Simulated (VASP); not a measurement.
# Band-edge properties of BeSe (F-43m), part 6 of 6

Aim: the gap of BeSe, the masses at its band edges and their response to strain. The start is a cell from a database of measured crystal structures.

VASP 6.6.1, plane waves and PAW; the level of theory is named at each step.

So far, least gap on mesh and path (eV): step 3 (bands on a dense mesh, LDA) 2.38; step 5 (bands with spin-orbit coupling, LDA, spin-orbit coupling) 2.23; step 8 (bands on the mesh of the strain series, LDA) 2.38; step 10 (bands of the strained cell, strain hydrostatic -0.5 %, LDA) 2.34; step 12 (bands of the strained cell, strain hydrostatic 0.5 %, LDA) 2.41.

The database entry behind the starting cell differs from later determinations by our own check (about 1.3 % short), so it need not match the best structure at ambient conditions.

### 16. Bands of the strained cell, strain along x 0.5 %

Level of this step: LDA; plane waves and PAW (Be, Se) (VASP).

Contents of INCAR:

```
SYSTEM = BeSe
PREC = Accurate
ENCUT = 400
EDIFF = 1E-06
NELM = 100
ISMEAR = 0
SIGMA = 0.02
LREAL = .FALSE.
ALGO = Normal
GGA = CA
NBANDS = 16
LORBIT = 11
LWAVE = .FALSE.
LCHARG = .FALSE.
KPAR = 4
ISIF = 2
```

Contents of POSCAR:

```
BeSe
1.0
    0.0000000000      2.5350000000      2.5350000000
    2.5476750000      0.0000000000      2.5350000000
    2.5476750000      2.5350000000      0.0000000000
Be Se
1 1
Direct
    0.0000000000      0.0000000000      0.0000000000
    0.2500000000      0.2500000000      0.2500000000
```

Contents of KPOINTS:

```
Automatic mesh
0
Gamma
10 10 10
0 0 0
```

Contents of KPOINTS_OPT:

```
Line mode
16
Line-mode
Reciprocal
  0.00000000   0.00000000   0.00000000 GAMMA
  0.50000000   0.00000000   0.50000000 X

  0.50000000   0.00000000   0.50000000 X
  0.25248137  -0.24751863   0.50000000 Y

  0.25248137  -0.24751863   0.50000000 Y
  0.00000000  -0.37375931   0.37375931 S

  0.00000000  -0.37375931   0.37375931 S
  0.00000000   0.00000000   0.00000000 GAMMA

  0.00000000   0.00000000   0.00000000 GAMMA
  0.00000000   0.50000000   0.50000000 Z

  0.00000000   0.50000000   0.50000000 Z
  0.00000000   0.37375931   0.62624069 S1

  0.00000000   0.37375931   0.62624069 S1
  0.00000000   0.00000000   0.50000000 N

  0.00000000   0.00000000   0.50000000 N
  0.50000000   0.25000000   0.75000000 P

  0.50000000   0.25000000   0.75000000 P
  0.25248137   0.50000000   0.75248137 Y1

  0.25248137   0.50000000   0.75248137 Y1
  0.00000000   0.50000000   0.50000000 Z

  0.50000000   0.00000000   0.50000000 X
  0.50000000   0.25000000   0.75000000 P
```

PAW data sets: Be and Se (LDA family, release 64).

Command:

```sh
mpirun -np 4 vasp_std
```

Output:

```text
[... set-up lines as in an earlier step ...]
 entering main loop
       N       E                     dE             d eps       ncg     rms          rms(c)
DAV:   1     0.151964839314E+02    0.15196E+02   -0.30321E+03  3272   0.345E+02
DAV:   2    -0.938937008777E+01   -0.24586E+02   -0.23674E+02  4488   0.785E+01
DAV:   3    -0.102144391225E+02   -0.82507E+00   -0.82442E+00  3928   0.134E+01
DAV:   4    -0.102166766555E+02   -0.22375E-02   -0.22375E-02  4336   0.796E-01
[...]
DAV:   8    -0.100091510070E+02   -0.22152E-03   -0.34663E-03  3640   0.262E-01    0.272E-02
DAV:   9    -0.100091521431E+02   -0.11362E-05   -0.21540E-05  4608   0.246E-02    0.209E-02
DAV:  10    -0.100091524580E+02   -0.31490E-06   -0.47884E-06  3760   0.751E-03
   1 F= -.10009152E+02 E0= -.10009152E+02  d E =-.655364E-20
 Start KPOINTS_OPT (optional k-point list driver)
k-point batch [1-102\176]
       N       E                     dE             ncg
DAV:   1     0.125396081292E+04   -0.21198E+05     3264
DAV:   2    -0.129434460185E+04   -0.25483E+04     4416
DAV:   3    -0.137977178529E+04   -0.85427E+02     4104
DAV:   4    -0.137999124263E+04   -0.21946E+00     4192
DAV:   5    -0.137999181730E+04   -0.57467E-03     4192
DAV:   6    -0.137999181989E+04   -0.25897E-05     3736
DAV:   7    -0.137999181996E+04   -0.76559E-07     3416
k-point batch [103-176\176]
       N       E                     dE             ncg
DAV:   1     0.848398866834E+04   -0.20308E+05     2368
DAV:   2     0.666956794126E+04   -0.18144E+04     3136
DAV:   3     0.661349434335E+04   -0.56074E+02     3056
DAV:   4     0.661334742307E+04   -0.14692E+00     3080
DAV:   5     0.661334702473E+04   -0.39834E-03     3064
DAV:   6     0.661334702295E+04   -0.17779E-05     2688
DAV:   7     0.661334702288E+04   -0.74312E-07     2496
```

The job ended after 8.8 s (4 MPI ranks of Intel Xeon 6975P-C (Granite Rapids), shared host; peak memory 0.61 GiB).

From OUTCAR (step 16):

```text
  Total        0.0251125      0.1089858      0.1089858      0.0000000      0.0000000      0.0000000
  in kB        1.2287720      5.3327401      5.3327401      0.0000000      0.0000000      0.0000000
  external PRESSURE =       3.9647508 kB  Pullay stress =       0.0000000 kB

 POSITION                                       TOTAL-FORCE (eV/Angst)
 -----------------------------------------------------------------------------------
      0.00000      0.00000      0.00000         0.000000      0.000000      0.000000
      1.27384      1.26750      1.26750        -0.000000     -0.000000     -0.000000
 -----------------------------------------------------------------------------------
    total drift:                               -0.000000     -0.000000     -0.000000

  FREE ENERGIE OF THE ION-ELECTRON SYSTEM (eV)
  ---------------------------------------------------
  free  energy   TOTEN  =       -10.0091524580 eV

  energy  without entropy=      -10.0091524580  energy(sigma->0) =      -10.00915246

[... 2 parts as in an earlier step ...]

[... 1 further part left out ...]
[key lines of the parts left out:]
E-fermi :   3.8262
```

Within 0.02 Å the cell has space group F-43m; at a tight tolerance a small distortion makes it I-4m2.

### 17. Deformation of the gap

This step: gap under strain, LDA; plane waves and PAW (VASP 6.6.1).

The slopes are differences of the gaps above.

No new run; the numbers come from the runs before.

Linear strain along the axis, or along all three, without spin-orbit coupling; gaps are the least on mesh and path; a direction without two finished runs is left out; the two slopes differ by curvature, or where strain splits an edge or moves it to another point. Gap under strain:

```csv
strain,gap at -0.5 % (eV),gap unstrained (eV),gap at +0.5 % (eV),slope under compression (eV per unit strain),slope under tension (eV per unit strain)
hydrostatic,2.341,2.375,2.409,6.8,6.66
along x,2.321,2.375,2.365,10.9,-2.04
```

### 18. Orbitals for bands with HSE06

This step: PBE; plane waves and PAW (Be, Se) (VASP 6.6.1).

The hybrid starts from PBE orbitals, which saves many expensive cycles.

Contents of INCAR:

```
SYSTEM = BeSe
PREC = Accurate
ENCUT = 400
EDIFF = 1E-05
NELM = 100
ISMEAR = 0
SIGMA = 0.02
LREAL = .FALSE.
ALGO = Normal
GGA = PE
NBANDS = 10
LORBIT = 11
LWAVE = .TRUE.
LCHARG = .FALSE.
KPAR = 4
```

Contents of POSCAR:

```
BeSe
1.0
    0.0000000000      2.5350000000      2.5350000000
    2.5350000000      0.0000000000      2.5350000000
    2.5350000000      2.5350000000      0.0000000000
Be Se
1 1
Direct
    0.0000000000      0.0000000000      0.0000000000
    0.2500000000      0.2500000000      0.2500000000
```

Contents of KPOINTS:

```
Automatic mesh
0
Gamma
6 6 6
0 0 0
```

Command:

```sh
mpirun -np 4 vasp_std
```

Output:

```text
[banner, memory and clock lines left out]
running    4 mpi-ranks, on    1 nodes
 distrk:  each k-point on    1 cores,    4 groups
 distr:  one band on    1 cores,    1 groups

 POSCAR found type information on POSCAR BeSe
 POSCAR found :  2 types and       2 ions
|                                                                             |
|               ----> ADVICE to this user running VASP <----                  |
|                                                                             |
|     You enforced a specific xc type in the INCAR file but a different       |
|     [... a line on the potential file left out ...]
|     I HOPE YOU KNOW WHAT YOU ARE DOING!                                     |
|                                                                             |

 LDA part: xc-table for (Slater+PW92), standard interpolation
 POSCAR, INCAR and KPOINTS ok, starting setup
 FFT: planning ... GRIDC
 FFT: planning ... GRID_SOFT
 FFT: planning ... GRID
 WAVECAR not read
 entering main loop
       N       E                     dE             d eps       ncg     rms          rms(c)
DAV:   1     0.160233047160E+02    0.16023E+02   -0.32507E+03   320   0.539E+02
DAV:   2    -0.817129198447E+01   -0.24195E+02   -0.23274E+02   456   0.961E+01
DAV:   3    -0.894445606009E+01   -0.77316E+00   -0.77265E+00   374   0.186E+01
DAV:   4    -0.894698065361E+01   -0.25246E-02   -0.25245E-02   404   0.124E+00
DAV:   5    -0.894698865255E+01   -0.79989E-05   -0.79989E-05   366   0.645E-02    0.410E+00
DAV:   6    -0.883751679601E+01    0.10947E+00   -0.66262E-02   370   0.137E+00    0.252E+00
DAV:   7    -0.879735442670E+01    0.40162E-01   -0.11070E-01   372   0.182E+00    0.264E-01
DAV:   8    -0.879862646198E+01   -0.12720E-02   -0.33708E-03   364   0.379E-01    0.444E-02
DAV:   9    -0.879874695417E+01   -0.12049E-03   -0.14876E-04   410   0.759E-02    0.201E-02
DAV:  10    -0.879875944120E+01   -0.12487E-04   -0.13585E-05   368   0.225E-02    0.137E-02
DAV:  11    -0.879876270887E+01   -0.32677E-05   -0.78931E-06   352   0.174E-02
   1 F= -.87987627E+01 E0= -.87987627E+01  d E =-.277452E-22
 writing wavefunctions
```

The job ended after 2.2 s (4 MPI ranks; peak memory 0.48 GiB).

OUTCAR, selected parts (step 18):

```text
   k-points           NKPTS =     16   k-points in BZ     NKDIM =     16   number of bands    NBANDS=     10

   NELECT =       8.0000    total number of electrons

 E-fermi :   4.1018

 k-point     1 :       0.0000    0.0000    0.0000
  band No.  band energies     occupation
      1     -10.1184      2.00000
      2       3.9704      2.00000
      3       3.9704      2.00000
      4       3.9704      2.00000
      5       8.6487      0.00000
      6       8.9712      0.00000
      7       8.9712      0.00000
      8       8.9712      0.00000
      9      16.2170      0.00000
    ...

  Total        1.0770283      1.0770283      1.0770283     -0.0000000      0.0000000     -0.0000000
  in kB       52.9631519     52.9631519     52.9631519     -0.0000000      0.0000000     -0.0000000
  external PRESSURE =      52.9631519 kB  Pullay stress =       0.0000000 kB

  FREE ENERGIE OF THE ION-ELECTRON SYSTEM (eV)
  ---------------------------------------------------
  free  energy   TOTEN  =        -8.7987627089 eV

  energy  without entropy=       -8.7987627089  energy(sigma->0) =       -8.79876271

[... 7 parts as in an earlier step ...]

[... 10 further parts left out ...]
```

The PAW data sets were made with LDA, a small mismatch for this functional.

A gap read on the k-mesh alone can miss the band edges.

This step gave:

| Property | Result |
| --- | --- |
| SCF cycles | 11 |
| bands | 10 |
| irreducible k-points | 16 |
| symmetry operations | 24 |
| free energy (TOTEN) | -8.799 eV |
| Fermi energy | 4.102 eV |
| pressure | 5.296 GPa |
| gap on the k-mesh | 2.529 eV |
| least direct gap on the k-mesh | 4.678 eV |

At this level the gap is 2.53 eV on the k-mesh of the self-consistent run, which can miss the band edges.

### 19. Bands with HSE06

This step: HSE06; plane waves and PAW (Be, Se) (VASP 6.6.1).

A quarter of screened exact exchange corrects much of the semilocal gap error; its cost forces a coarser mesh.

Contents of INCAR:

```
SYSTEM = BeSe
PREC = Accurate
ENCUT = 400
EDIFF = 1E-06
NELM = 100
ISMEAR = 0
SIGMA = 0.02
LREAL = .FALSE.
ALGO = Normal
LHFCALC = .TRUE.
AEXX = 0.25
GGA = PE
HFSCREEN = 0.2
LASPH = .TRUE.
NBANDS = 10
PRECFOCK = Fast
LORBIT = 11
LWAVE = .FALSE.
LCHARG = .FALSE.
KPAR = 4
ISIF = 2
```

POSCAR is that of step 18.

KPOINTS is that of step 18.

Contents of KPOINTS_OPT:

```
Line mode
8
Line-mode
Reciprocal
  0.00000000   0.00000000   0.00000000 GAMMA
  0.50000000   0.00000000   0.50000000 X

  0.50000000   0.00000000   0.50000000 X
  0.50000000   0.25000000   0.75000000 W

  0.50000000   0.25000000   0.75000000 W
  0.37500000   0.37500000   0.75000000 K

  0.37500000   0.37500000   0.75000000 K
  0.00000000   0.00000000   0.00000000 GAMMA

  0.00000000   0.00000000   0.00000000 GAMMA
  0.50000000   0.50000000   0.50000000 L

  0.50000000   0.50000000   0.50000000 L
  0.62500000   0.25000000   0.62500000 U

  0.62500000   0.25000000   0.62500000 U
  0.50000000   0.25000000   0.75000000 W

  0.50000000   0.25000000   0.75000000 W
  0.50000000   0.50000000   0.50000000 L

  0.50000000   0.50000000   0.50000000 L
  0.37500000   0.37500000   0.75000000 K

  0.62500000   0.25000000   0.62500000 U
  0.50000000   0.00000000   0.50000000 X
```

The run starts from files that an earlier step left in the folder.

Command:

```sh
mpirun -np 4 vasp_std
```

Output:

```text
[banner, memory and clock lines left out]
running    4 mpi-ranks, on    1 nodes
 distrk:  each k-point on    1 cores,    4 groups
 distr:  one band on    1 cores,    1 groups

 POSCAR found type information on POSCAR BeSe
 POSCAR found :  2 types and       2 ions
 [... a notice as in an earlier step ...]

 LDA part: xc-table for (Slater+PW92), standard interpolation
 found WAVECAR, reading the header
 POSCAR, INCAR and KPOINTS ok, starting setup
 FFT: planning ... GRIDC
 FFT: planning ... GRID_SOFT
 FFT: planning ... GRID
 reading WAVECAR
 the WAVECAR file was read successfully
 initial charge from wavefunction
 entering main loop
       N       E                     dE             d eps       ncg     rms          rms(c)
DAV:   1    -0.100900593717E+02   -0.10090E+02   -0.28966E-01   340   0.379E+00    0.177E+00
DAV:   2    -0.100912419167E+02   -0.11825E-02   -0.27997E-03   358   0.385E-01    0.117E+00
DAV:   3    -0.100906624976E+02    0.57942E-03   -0.37055E-04   354   0.109E-01    0.683E-01
DAV:   4    -0.100904947783E+02    0.16772E-03   -0.14322E-04   340   0.666E-02    0.388E-01
DAV:   5    -0.100904439768E+02    0.50802E-04   -0.31224E-05   370   0.345E-02    0.218E-01
DAV:   6    -0.100904273687E+02    0.16608E-04   -0.69799E-06   376   0.184E-02    0.120E-01
DAV:   7    -0.100904222002E+02    0.51685E-05   -0.21130E-06   352   0.104E-02    0.658E-02
DAV:   8    -0.100904206271E+02    0.15731E-05   -0.70128E-07   192   0.624E-03    0.359E-02
DAV:   9    -0.100904202262E+02    0.40096E-06   -0.27237E-07   182   0.411E-03
   1 F= -.10090420E+02 E0= -.10090420E+02  d E =-.292154E-27
 Start KPOINTS_OPT (optional k-point list driver)
k-point batch [1-16\80]
       N       E                     dE             ncg
DAV:   1     0.139477832432E+03   -0.33223E+04      320
DAV:   2    -0.291329368760E+03   -0.43081E+03      410
DAV:   3    -0.316134047927E+03   -0.24805E+02      476
DAV:   4    -0.316340201083E+03   -0.20615E+00      414
DAV:   5    -0.316341148892E+03   -0.94781E-03      408
DAV:   6    -0.316341151872E+03   -0.29800E-05      408
DAV:   7    -0.316341151889E+03   -0.16766E-07      376
[...]
k-point batch [65-80\80]
       N       E                     dE             ncg
DAV:   1     0.291078990527E+02   -0.46627E+04      328
DAV:   2    -0.347356198271E+03   -0.37646E+03      400
DAV:   3    -0.366952208511E+03   -0.19596E+02      432
DAV:   4    -0.367126927494E+03   -0.17472E+00      434
DAV:   5    -0.367127634629E+03   -0.70714E-03      426
DAV:   6    -0.367127636177E+03   -0.15481E-05      436
DAV:   7    -0.367127636183E+03   -0.52717E-08      400
```

It took 2.6 min on 4 MPI ranks; peak memory 0.98 GiB.

Parts of OUTCAR (step 19):

```text
   k-points           NKPTS =     16   k-points in BZ     NKDIM =    216   number of bands    NBANDS=     10

   NELECT =       8.0000    total number of electrons

  exchange ACFDT corr.  =         0.00000000  see jH, gK, PRB 81, 115126

 E-fermi :   3.5060

 k-point     1 :       0.0000    0.0000    0.0000
  band No.  band energies     occupation
      1     -12.0609      2.00000
      2       3.3581      2.00000
      3       3.3581      2.00000
      4       3.3581      2.00000
      5       9.1687      0.00000
      6       9.4572      0.00000
      7       9.4572      0.00000
      8       9.4572      0.00000
      9      16.9351      0.00000
    ...

  Total        0.7167907      0.7167907      0.7167907      0.0000000     -0.0000000      0.0000000
  in kB       35.2483721     35.2483721     35.2483721      0.0000000     -0.0000000      0.0000000
  external PRESSURE =      35.2483721 kB  Pullay stress =       0.0000000 kB

 POSITION                                       TOTAL-FORCE (eV/Angst)
 -----------------------------------------------------------------------------------
      0.00000      0.00000      0.00000        -0.000000      0.000000      0.000000
      1.26750      1.26750      1.26750         0.000000     -0.000000     -0.000000
 -----------------------------------------------------------------------------------
    total drift:                               -0.000000     -0.000000     -0.000000

  FREE ENERGIE OF THE ION-ELECTRON SYSTEM (eV)
  ---------------------------------------------------
  free  energy   TOTEN  =       -10.0904202262 eV

  energy  without entropy=      -10.0904202262  energy(sigma->0) =      -10.09042023

[... 7 parts as in an earlier step ...]

[... 9 further parts left out ...]
```

This step gave:

* SCF cycles: 9
* free energy (TOTEN): -10.09 eV
* Fermi energy: 3.506 eV
* pressure: 3.525 GPa
* least gap on mesh and path: 3.402 eV
* least direct gap on mesh and path: 5.811 eV

Electronic bands along the path, in eV, zero at the valence-band top; v1 is the highest filled band, c1 the lowest empty one:

```csv
point,v3,v2,v1,c1,c2,c3,c4
Γ,0.00,0.00,0.00,5.81,6.10,6.10,6.10
0.57 of the way,-3.84,-2.17,-2.17,4.44,6.43,10.19,10.19
X,-5.84,-3.04,-3.04,3.40,5.11,13.68,13.68
0.43 of the way,-5.64,-3.47,-3.35,4.39,5.97,12.17,12.61
W,-5.06,-4.37,-3.76,7.18,8.51,8.57,9.53
0.43 of the way,-5.21,-4.47,-3.25,5.92,8.16,9.67,10.54
K,-5.34,-4.60,-2.54,4.64,8.01,11.35,11.84
0.43 of the way,-4.60,-2.98,-0.95,6.49,7.80,8.19,9.40
Γ,0.00,0.00,0.00,5.81,6.10,6.10,6.10
0.43 of the way,-3.16,-0.57,-0.57,5.72,6.95,6.95,9.28
L,-6.56,-1.23,-1.23,5.53,7.08,7.08,11.35
0.57 of the way,-6.00,-3.34,-1.91,5.50,8.65,9.00,10.74
U,-5.34,-4.60,-2.54,4.64,8.01,11.35,11.84
0.43 of the way,-5.26,-4.52,-2.98,5.41,8.10,10.17,11.00
W,-5.06,-4.37,-3.76,7.18,8.51,8.57,9.53
0.43 of the way,-5.82,-3.59,-2.38,6.60,7.08,10.39,11.06
L,-6.56,-1.23,-1.23,5.53,7.08,7.08,11.35
0.43 of the way,-6.24,-2.62,-1.66,5.84,7.69,8.22,11.45
K,-5.34,-4.60,-2.54,4.64,8.01,11.35,11.84
jump to U,-5.34,-4.60,-2.54,4.64,8.01,11.35,11.84
0.43 of the way,-5.66,-3.79,-2.87,4.04,6.05,12.70,12.90
X,-5.84,-3.04,-3.04,3.40,5.11,13.68,13.68
```

Of the projections kept (Be, Se), the largest for each band there; the rest of the weight can lie on other orbitals:

```csv
point,v3,v2,v1,c1,c2,c3,c4
Γ,Se 0.89,Se 0.89,Se 0.89,Se 0.63,Be 0.71,Be 0.71,Be 0.71
X,Se 0.65,Se 0.74,Se 0.74,Se 0.51,Be 0.59,Be 0.59,Be 0.59
W,Se 0.61,Se 0.79,Se 0.71,Se 0.94,Be 0.60,Be 0.69,Se 0.56
K,Se 0.63,Se 0.74,Se 0.76,Be 0.51,Se 0.55,Be 0.54,Be 0.62
Γ,Se 0.89,Se 0.89,Se 0.89,Se 0.63,Be 0.71,Be 0.71,Be 0.71
L,Se 0.65,Se 0.80,Se 0.80,Be 0.56,Be 0.57,Be 0.57,Se 0.54
```

The electronic bands as a text plot (rows in eV, shown from -6.6 to 6.1 only):

```
    5.8 |++    +   +   +   +    ++++++++  +++          + ++    +
    5.3 |  +    +++ +     +             ++   +  +       +  ++   +
    4.8 |   +           ++                    ++             +
    4.3 |    ++    +                                          +
    3.7 |      ++ +                                            +
    3.2 |        +                                              +
    2.7 |
    2.1 |
    1.6 |
    1.1 |
    0.6 |
    0.0 |*                     *****
   -0.5 | *                   * ** ***
   -1.0 |  *                ** *      ****              *
   -1.5 |  **              *        *     ***         ** **
   -2.1 |    **           *   **           * *       **    **
   -2.6 |   *  *        **                  * **          *  **
   -3.1 |       ****   *    **       *          *   **     *   **
   -3.7 |    **    ****    *  *                  ***           *
   -4.2 |            **                      *   ****       * *
   -4.7 |      *       **** **        *       ***            *
   -5.2 |           ********                  *******        **
   -5.8 |       ****                   *     *             **  **
   -6.3 |                               *****        ******
         Γ       X    W  K        Γ      L     U  W     L   K|U X
```

At this level the gap is 3.40 eV. At 3.5 GPa the cell is away from the equilibrium volume of this level: left free, it would expand.

### 20. Results

| Quantity | Value |
| --- | --- |
| gap, LDA | 2.38 eV |
| gap with spin-orbit coupling | 2.23 eV |
| gap, HSE06 without spin-orbit coupling | 3.40 eV |
| electron masses, over the table's valid entries, with spin-orbit coupling | 0.26 to 0.83 electron masses |
| hole masses, over the table's valid entries, with spin-orbit coupling | 0.27 to 0.42 electron masses |
| mean electronic dielectric constant | 6.13 |

In words: In this F-43m structure the LDA gap is 2.38 eV and indirect; the smallest direct gap is 4.52 eV. Spin-orbit coupling changes the gap by -148 meV on the same mesh. HSE06, on a coarser mesh, gives 3.40 eV, 1.03 eV more. The masses of the two step lengths differ by up to 1 %, so the edges with valid masses are near parabolic there; other directions were not tested. The strain series leaves spin-orbit coupling out, which changes how the degenerate or nearly degenerate top splits under uniaxial strain, so those slopes would differ with it. Stretching all axes by 0.5 % moves the gap by +33 meV. Where a small direct gap sets a mass, a semilocal functional that makes the gap too small makes the mass too light; phonons, excitons and temperature are left out.

[Lines on the potential files, build, host, timing and source positions are cut from VASP's logs without a mark.]

[Logs are printed without paths, hosts, clocks, repeated set-up lines and the standing remarks that a program may print on its own settings, such as how far it seeks lower states.]

[Hosts, paths, dates, database ids (printed as entryN), source tags and the programs' standing remarks are cut or masked in the printed files.]

[In band tables of VASP the shares of atoms and orbitals are scaled to a sum of 1 inside the atoms' spheres.]

[Gaps and slopes under strain along one axis are those of the sampled path and mesh points; where strain splits equal valleys, another of them can be the edge.]
